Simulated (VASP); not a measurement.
# LaAs (Fm-3m) in VASP: a series of runs

One crystal, LaAs, is run at these levels: PBE, r2SCAN, LDA; tasks: single point.

Everything below comes from runs of VASP 6.6.1. Logs are shortened: lines on timing, memory, paths and dates and some standing lists are left out, and cuts for length are marked.

### 1 Starting point

It takes space group Fm-3m (No. 225, cubic). Conventional cell: a = 6.151 Å, b = 6.151 Å, c = 6.151 Å, α = 90.00°, β = 90.00°, γ = 90.00°. La (site symmetry m-3m) is surrounded by 6 As at 3.08 Å. As (site symmetry m-3m) is surrounded by 6 La at 3.08 Å.

### 2 Single point, PBE

INCAR

```
  PREC = Accurate
  ENCUT = 520
  EDIFF = 1E-7
  ISMEAR = -1
  SIGMA = 0.03
  LREAL = False
  LASPH = True
  NELM = 80
  ALGO = Fast
  ISIF = 2
  LWAVE = False
  LCHARG = True
  GGA = PE
  LELF = True
  LVHAR = True
  NBANDS = 15
```

KPOINTS

```
regular mesh
0
Gamma
  5 5 5
```

POSCAR

```
LaAs
1.0
    0.0000000000      3.0755000000      3.0755000000
    3.0755000000      0.0000000000      3.0755000000
    3.0755000000      3.0755000000      0.0000000000
La As
1 1
Direct
    0.5000000000      0.5000000000      0.5000000000
    0.0000000000      0.0000000000      0.0000000000
```

Potentials or basis: VASP PAW PBE potentials, release 64 (La, As).

Started as:

```sh
> cat potpaw_PBE.64/La/POTCAR potpaw_PBE.64/As/POTCAR > POTCAR
> mpirun -np 1 vasp_std > vasp.out
```

OUTCAR:

```text
PREC = Accurate
   ENCUT = 520
   EDIFF = 1E-7
   ISMEAR = -1
   LREAL = False
   LASPH = True
   NELM = 80
   ISIF = 2
   GGA = PE

 ion  position               nearest neighbor table
   1  0.500  0.500  0.500-   2 3.08   2 3.08   2 3.08   2 3.08   2 3.08   2 3.08
   2  0.000  0.000  0.000-   1 3.08   1 3.08   1 3.08   1 3.08   1 3.08   1 3.08

  LATTYP: Found a face centered cubic cell.
 ALAT       =     6.1510000000

  Lattice vectors:

 A1 = (   0.0000000000,   3.0755000000,   3.0755000000)
 A2 = (   3.0755000000,   0.0000000000,   3.0755000000)
 A3 = (   3.0755000000,   3.0755000000,   0.0000000000)

Analysis of symmetry for initial positions (statically):
=====================================================================
 Subroutine PRICEL returns:
 Original cell was already a primitive cell.

 Routine SETGRP: Setting up the symmetry group for a
 face centered cubic supercell.

 Subroutine GETGRP returns: Found 48 space group operations
 (whereof 48 operations were pure point group operations)
 out of a pool of 48 trial point group operations.

The static configuration has the point symmetry O_h .

Analysis of symmetry for dynamics (positions and initial velocities):
=====================================================================
 Subroutine PRICEL returns:
 Original cell was already a primitive cell.

 Routine SETGRP: Setting up the symmetry group for a
 face centered cubic supercell.

 Subroutine GETGRP returns: Found 48 space group operations
 (whereof 48 operations were pure point group operations)
 out of a pool of 48 trial point group operations.

The dynamic configuration has the point symmetry O_h .

 Subroutine INISYM returns: Found 48 space group operations
 (whereof 48 operations are pure point group operations),
 and found     1 'primitive' translations

----------------------------------------------------------------------------------------

                                     Primitive cell

  volume of cell :      58.1805

  direct lattice vectors                    reciprocal lattice vectors
     0.000000000  3.075500000  3.075500000    -0.162575191  0.162575191  0.162575191
     3.075500000  0.000000000  3.075500000     0.162575191 -0.162575191  0.162575191
     3.075500000  3.075500000  0.000000000     0.162575191  0.162575191 -0.162575191

  length of vectors
     4.349413811  4.349413811  4.349413811     0.281588491  0.281588491  0.281588491

  position of ions in fractional coordinates (direct lattice)
     0.500000000  0.500000000  0.500000000
[... 74 lines left out ...]
   NELECT =      16.0000    total number of electrons
   NUPDOWN=      -1.0000    fix difference up-down
   EMIN   =  10.00;   EMAX   =-10.00  energy-range for DOS
   EFERMI =   0.00;   METHOD = LEGACY
   ISMEAR =    -1;   SIGMA  =   0.03  broadening in eV -4-tet -1-fermi 0-gaus
   EFERMI_NEDOS =   21; number of points for ismear=-14 and -15
   IALGO  =     68    algorithm
   IMIX   =      4    mixing-type and parameters
     AMIX     =   0.40;   BMIX     =  1.00
     AMIX_MAG =   1.60;   BMIX_MAG =  1.00
  volume/ion in A,a.u.               =      29.09       196.31
  Fermi-wavevector in a.u.,A,eV,Ry     =   1.064606  2.011814 15.420665  1.133387
  Thomas-Fermi vector in A             =   2.200131
   LORBIT       =      0    0 simple, 1 ext, 2 COOP (PROOUT), +10 PAW based schemes
   GGA     = PE    functional components
   LHFCALC =     F    Hartree Fock is set to
   AEXX    =    0.0000 exact exchange contribution
   IVDW    =     0    specifies the selected vdW correction
   LEPSILON=     F    determine dielectric tensor
   LRPA    =     F    only Hartree local field effects (RPA)
 non-spin polarized calculation
 RMM-DIIS sequential band-by-band and
  energy-cutoff  :      520.00
  volume of cell :       58.18
 maximum number of plane-waves:      1584
   NGX = 17   NGY = 17   NGZ = 17

 number of electron      16.0000001 magnetization

 Free energy of the ion-electron system (eV)
  ---------------------------------------------------
  ext. energy  EPLUGINS =         0.00000000
  ---------------------------------------------------
  free energy    TOTEN  =       -12.67713674 eV

  energy without entropy =      -12.67498163  energy(sigma->0) =      -12.67605918

 E-fermi :   5.9804     XC(G=0):  -9.6343

 val. band max:        5.7677562635   @ k =   0.4000   0.4000   0.0000
 cond. band min:       5.9808599324   @ k =   0.4000   0.4000   0.0000
 fundamental gap:      0.2131036689
 Fermi energy:         5.9803897338

 k-point     1 :       0.0000    0.0000    0.0000
  band No.  band energies     occupation
      1     -26.0581      2.00000
      2      -9.6173      2.00000
      3      -9.6173      2.00000
      4      -9.6173      2.00000
      5      -3.8634      2.00000
      6       6.1106      0.02569
      7       6.1106      0.02569
      8       6.1106      0.02569
      9       7.6585      0.00000
     10       7.6585      0.00000
     11       7.6585      0.00000
     12       8.4053      0.00000
     13       8.5346      0.00000
     14       8.5350      0.00000
[... 149 lines left out ...]
      2     -10.0007      2.00000
      3      -9.8500      2.00000
      4      -9.7572      2.00000
      5      -3.0911      2.00000
      6       4.0383      2.00000
      7       4.7332      2.00000
      8       4.9230      2.00000
      9       7.7168      0.00000
     10       8.4087      0.00000
     11       8.6824      0.00000
     12       8.6947      0.00000
     13       8.7802      0.00000
     14       8.8457      0.00000
     15       8.8998      0.00000

------------------------ aborting loop because EDIFF is reached ----------------------------------------

  FORCE on cell =-STRESS in cart. coord.  units (eV):
  Direction    XX          YY          ZZ          XY          YZ          ZX
  --------------------------------------------------------------------------------------
  -------------------------------------------------------------------------------------
  Total        0.5416491      0.5416491      0.5416491      0.0000000      0.0000000     -0.0000000
  in kB       14.9159672     14.9159672     14.9159672      0.0000000      0.0000000     -0.0000000
  external PRESSURE =      14.9159672 kB  Pullay stress =       0.0000000 kB

 VOLUME and BASIS-vectors are now :
 -----------------------------------------------------------------------------
  energy-cutoff  :      520.00
  volume of cell :       58.18
      direct lattice vectors                 reciprocal lattice vectors
     0.000000000  3.075500000  3.075500000    -0.162575191  0.162575191  0.162575191
     3.075500000  0.000000000  3.075500000     0.162575191 -0.162575191  0.162575191
     3.075500000  3.075500000  0.000000000     0.162575191  0.162575191 -0.162575191

 POSITION                                       TOTAL-FORCE (eV/Angst)
 -----------------------------------------------------------------------------------
      3.07550      3.07550      3.07550         0.000000      0.000000      0.000000
      0.00000      0.00000      0.00000         0.000000      0.000000     -0.000000
 -----------------------------------------------------------------------------------
    total drift:                                0.000000     -0.000000      0.000000

  FREE ENERGIE OF THE ION-ELECTRON SYSTEM (eV)
  ---------------------------------------------------
  free  energy   TOTEN  =       -12.6771367393 eV

  energy  without entropy=      -12.6749816302  energy(sigma->0) =      -12.67605918
```

OSZICAR:

```text
N       E                     dE             d eps       ncg     rms          rms(c)
DAV:   1     0.123958964086E+03    0.12396E+03   -0.58348E+03   300   0.130E+03
DAV:   2     0.214093860754E+01   -0.12182E+03   -0.11293E+03   356   0.204E+02
DAV:   3    -0.119164522674E+02   -0.14057E+02   -0.13476E+02   427   0.972E+01
[... 28 lines left out ...]
RMM:  32    -0.126771362076E+02   -0.17593E-06   -0.18462E-06   352   0.569E-03    0.306E-03
RMM:  33    -0.126771363975E+02   -0.18992E-06   -0.20313E-06   342   0.529E-03    0.328E-03
RMM:  34    -0.126771365059E+02   -0.10833E-06   -0.11260E-06   331   0.491E-03    0.311E-03
RMM:  35    -0.126771366638E+02   -0.15793E-06   -0.16231E-06   325   0.470E-03    0.291E-03
RMM:  36    -0.126771367393E+02   -0.75510E-07   -0.78700E-07   316   0.433E-03
   1 F= -.12677137E+02 E0= -.12676059E+02  d E =-.215511E-02
```

Run time: 39 s. Hardware: 1 thread of AMD EPYC 7R13 (Zen 3), shared host; peak memory 0.16 GiB.

What came out:

- Free energy: -12.6771 eV
- Pressure: 1.5 GPa
- Band gap on the k mesh: none (metal or under the smearing width)

Levels at points of the mesh, in eV from the Fermi level:
| k point | band 5 | band 6 | band 7 | band 8 | band 9 | band 10 | band 11 | band 12 |
| --- | --- | --- | --- | --- | --- | --- | --- | --- |
| (0.00, 0.00, 0.00) | -9.84 | 0.13 | 0.13 | 0.13 | 1.68 | 1.68 | 1.68 | 2.42 |

The run has no spin-orbit coupling, so splittings on La are missing.

### 3 Single point, PBE

INCAR

```
PREC = Accurate ; ENCUT = 520
EDIFF = 1E-6 ; ISMEAR = -1
SIGMA = 0.03 ; LREAL = False
LASPH = True ; NELM = 80
ALGO = Fast ; ISIF = 2
LWAVE = False ; LCHARG = False
GGA = PE ; NBANDS = 15
```

KPOINTS

```
Automatic mesh
0
Gamma
  5 5 5
```

POSCAR is that of step 2.

Potentials or basis: VASP PAW PBE potentials, release 64 (La, As).

Started as:

```sh
> cat potpaw_PBE.64/La/POTCAR potpaw_PBE.64/As/POTCAR > POTCAR
> mpirun -np 1 vasp_std > vasp.out
```

OUTCAR:

```text
PREC = Accurate
   ENCUT = 520
   EDIFF = 1E-6
   ISMEAR = -1
   LREAL = False
   LASPH = True
   NELM = 80
   ISIF = 2
   GGA = PE

 ion  position               nearest neighbor table
   1  0.500  0.500  0.500-   2 3.08   2 3.08   2 3.08   2 3.08   2 3.08   2 3.08
   2  0.000  0.000  0.000-   1 3.08   1 3.08   1 3.08   1 3.08   1 3.08   1 3.08

  LATTYP: Found a face centered cubic cell.
 ALAT       =     6.1510000000

  Lattice vectors:

 A1 = (   0.0000000000,   3.0755000000,   3.0755000000)
 A2 = (   3.0755000000,   0.0000000000,   3.0755000000)
 A3 = (   3.0755000000,   3.0755000000,   0.0000000000)

Analysis of symmetry for initial positions (statically):
=====================================================================
 Subroutine PRICEL returns:
 Original cell was already a primitive cell.

 Routine SETGRP: Setting up the symmetry group for a
 face centered cubic supercell.

 Subroutine GETGRP returns: Found 48 space group operations
 (whereof 48 operations were pure point group operations)
 out of a pool of 48 trial point group operations.

The static configuration has the point symmetry O_h .

Analysis of symmetry for dynamics (positions and initial velocities):
=====================================================================
 Subroutine PRICEL returns:
 Original cell was already a primitive cell.

 Routine SETGRP: Setting up the symmetry group for a
 face centered cubic supercell.

 Subroutine GETGRP returns: Found 48 space group operations
 (whereof 48 operations were pure point group operations)
 out of a pool of 48 trial point group operations.

The dynamic configuration has the point symmetry O_h .

 Subroutine INISYM returns: Found 48 space group operations
 (whereof 48 operations are pure point group operations),
 and found     1 'primitive' translations

----------------------------------------------------------------------------------------

                                     Primitive cell

  volume of cell :      58.1805
[... 103 lines left out ...]
   LEPSILON=     F    determine dielectric tensor
   LRPA    =     F    only Hartree local field effects (RPA)
 non-spin polarized calculation
 RMM-DIIS sequential band-by-band and
  energy-cutoff  :      520.00
  volume of cell :       58.18
 maximum number of plane-waves:      1584
   NGX = 17   NGY = 17   NGZ = 17

 number of electron      16.0000001 magnetization

 Free energy of the ion-electron system (eV)
  ---------------------------------------------------
  ext. energy  EPLUGINS =         0.00000000
  ---------------------------------------------------
  free energy    TOTEN  =       -12.67713241 eV

  energy without entropy =      -12.67497726  energy(sigma->0) =      -12.67605483

 E-fermi :   5.9804     XC(G=0):  -9.6343

 val. band max:        5.7677193983   @ k =   0.4000   0.4000   0.0000
 cond. band min:       5.9808858381   @ k =   0.4000   0.4000   0.0000
 fundamental gap:      0.2131664398
 Fermi energy:         5.9804136662

 k-point     1 :       0.0000    0.0000    0.0000
  band No.  band energies     occupation
      1     -26.0580      2.00000
      2      -9.6172      2.00000
      3      -9.6172      2.00000
      4      -9.6172      2.00000
      5      -3.8634      2.00000
      6       6.1106      0.02574
      7       6.1106      0.02574
      8       6.1106      0.02574
      9       7.6585      0.00000
     10       7.6585      0.00000
     11       7.6585      0.00000
     12       8.4054      0.00000
     13       8.5346      0.00000
     14       8.5356      0.00000
[... 149 lines left out ...]
      2     -10.0006      2.00000
      3      -9.8499      2.00000
      4      -9.7571      2.00000
      5      -3.0911      2.00000
      6       4.0382      2.00000
      7       4.7332      2.00000
      8       4.9230      2.00000
      9       7.7168      0.00000
     10       8.4088      0.00000
     11       8.6826      0.00000
     12       8.6949      0.00000
     13       8.7803      0.00000
     14       8.8459      0.00000
     15       8.8999      0.00000

------------------------ aborting loop because EDIFF is reached ----------------------------------------

  FORCE on cell =-STRESS in cart. coord.  units (eV):
  Direction    XX          YY          ZZ          XY          YZ          ZX
  --------------------------------------------------------------------------------------
  -------------------------------------------------------------------------------------
  Total        0.5413716      0.5413716      0.5413716      0.0000000     -0.0000000     -0.0000000
  in kB       14.9083241     14.9083241     14.9083241      0.0000000     -0.0000000     -0.0000000
  external PRESSURE =      14.9083241 kB  Pullay stress =       0.0000000 kB

 VOLUME and BASIS-vectors are now :
 -----------------------------------------------------------------------------
  energy-cutoff  :      520.00
  volume of cell :       58.18
      direct lattice vectors                 reciprocal lattice vectors
     0.000000000  3.075500000  3.075500000    -0.162575191  0.162575191  0.162575191
     3.075500000  0.000000000  3.075500000     0.162575191 -0.162575191  0.162575191
     3.075500000  3.075500000  0.000000000     0.162575191  0.162575191 -0.162575191

 POSITION                                       TOTAL-FORCE (eV/Angst)
 -----------------------------------------------------------------------------------
      3.07550      3.07550      3.07550        -0.000000      0.000000      0.000000
      0.00000      0.00000      0.00000         0.000000     -0.000000     -0.000000
 -----------------------------------------------------------------------------------
    total drift:                                0.000000     -0.000000      0.000000

  FREE ENERGIE OF THE ION-ELECTRON SYSTEM (eV)
  ---------------------------------------------------
  free  energy   TOTEN  =       -12.6771324074 eV

  energy  without entropy=      -12.6749772590  energy(sigma->0) =      -12.67605483
```

OSZICAR:

```text
N       E                     dE             d eps       ncg     rms          rms(c)
DAV:   1     0.123958964086E+03    0.12396E+03   -0.58348E+03   300   0.130E+03
DAV:   2     0.214093860754E+01   -0.12182E+03   -0.11293E+03   356   0.204E+02
DAV:   3    -0.119164522674E+02   -0.14057E+02   -0.13476E+02   427   0.972E+01
[... 16 lines left out ...]
RMM:  20    -0.126771251802E+02   -0.26868E-05   -0.28662E-05   401   0.179E-02    0.104E-03
RMM:  21    -0.126771279141E+02   -0.27339E-05   -0.28267E-05   385   0.177E-02    0.110E-03
RMM:  22    -0.126771293612E+02   -0.14471E-05   -0.16772E-05   370   0.158E-02    0.111E-03
RMM:  23    -0.126771315633E+02   -0.22021E-05   -0.22851E-05   364   0.141E-02    0.141E-03
RMM:  24    -0.126771324074E+02   -0.84407E-06   -0.88702E-06   348   0.117E-02
   1 F= -.12677132E+02 E0= -.12676055E+02  d E =-.215515E-02
```

It took 37 s on 1 thread of AMD EPYC 7R43 (Zen 3), shared host; peak memory 0.15 GiB.

What came out:

```yaml
Free_energy: -12.6771 eV
Pressure: 1.5 GPa
Band_gap_on_the_k_mesh: none (metal or under the smearing width)
```

The run has no spin-orbit coupling, so splittings on La are missing.

### 4 Single point, r2SCAN (volume scaled by 1.08)

POSCAR

```
LaAs
1.0
    0.0000000000      3.1554186144      3.1554186144
    3.1554186144      0.0000000000      3.1554186144
    3.1554186144      3.1554186144      0.0000000000
La As
1 1
Direct
    0.5000000000      0.5000000000      0.5000000000
    0.0000000000      0.0000000000      0.0000000000
```

INCAR.step1

```
SYSTEM = LaAs
ALGO = Normal
EDIFF = 1E-4
ENCUT = 520
GGA = PE
ISMEAR = 1
LASPH = .True.
LCHARG = .False.
LREAL = .False.
LWAVE = .True.
NBANDS = 15
NELM = 100
PREC = Accurate
SIGMA = 0.15
```

INCAR.step2

```
SYSTEM = LaAs
ALGO = Normal
EDIFF = 1E-6
ENCUT = 520
ISIF = 2
ISMEAR = 1
ISTART = 1
LASPH = .True.
LCHARG = .False.
LMIXTAU = .True.
LREAL = .False.
LWAVE = .False.
METAGGA = R2SCAN
NBANDS = 15
NELM = 100
PREC = Accurate
SIGMA = 0.15
```

KPOINTS

```
k-points
0
Gamma
  8 8 8
  0 0 0
```

Started as:

```sh
> cat potpaw_PBE.64/La/POTCAR potpaw_PBE.64/As/POTCAR > POTCAR
> cp INCAR.step1 INCAR
> mpirun -np 1 vasp_std > vasp.out
> cp INCAR.step2 INCAR
> mpirun -np 1 vasp_std > vasp.out
```

Wall time 1.8 min (1 thread of Intel Xeon Platinum 8488C (Sapphire Rapids), shared host); peak memory 0.24 GiB.

Results (log left out):

- Free energy: -48.1101 eV
- Pressure: -3.4 GPa
- Band gap on the k mesh: 0.18 eV, indirect (least direct gap 0.56 eV)

Levels at points of the mesh, in eV from the valence-band top:
| k point | band 5 | band 6 | band 7 | band 8 | band 9 | band 10 | band 11 | band 12 |
| --- | --- | --- | --- | --- | --- | --- | --- | --- |
| (0.00, 0.00, 0.00) | -10.15 | 0.00 | 0.00 | 0.00 | 1.84 | 1.84 | 1.84 | 2.53 |
| (0.50, 0.00, 0.00) | -9.05 | -3.09 | -1.73 | -1.73 | 2.43 | 2.65 | 2.65 | 2.86 |
| (0.50, 0.50, 0.00) | -9.79 | -1.37 | -0.37 | -0.37 | 0.18 | 2.75 | 2.77 | 2.83 |

Caveat: the PAW data sets were made with another functional, which shifts forces and pressure a little; spin-orbit coupling is left out, which moves the levels of the heavy elements.

[end of part 1 of 2]
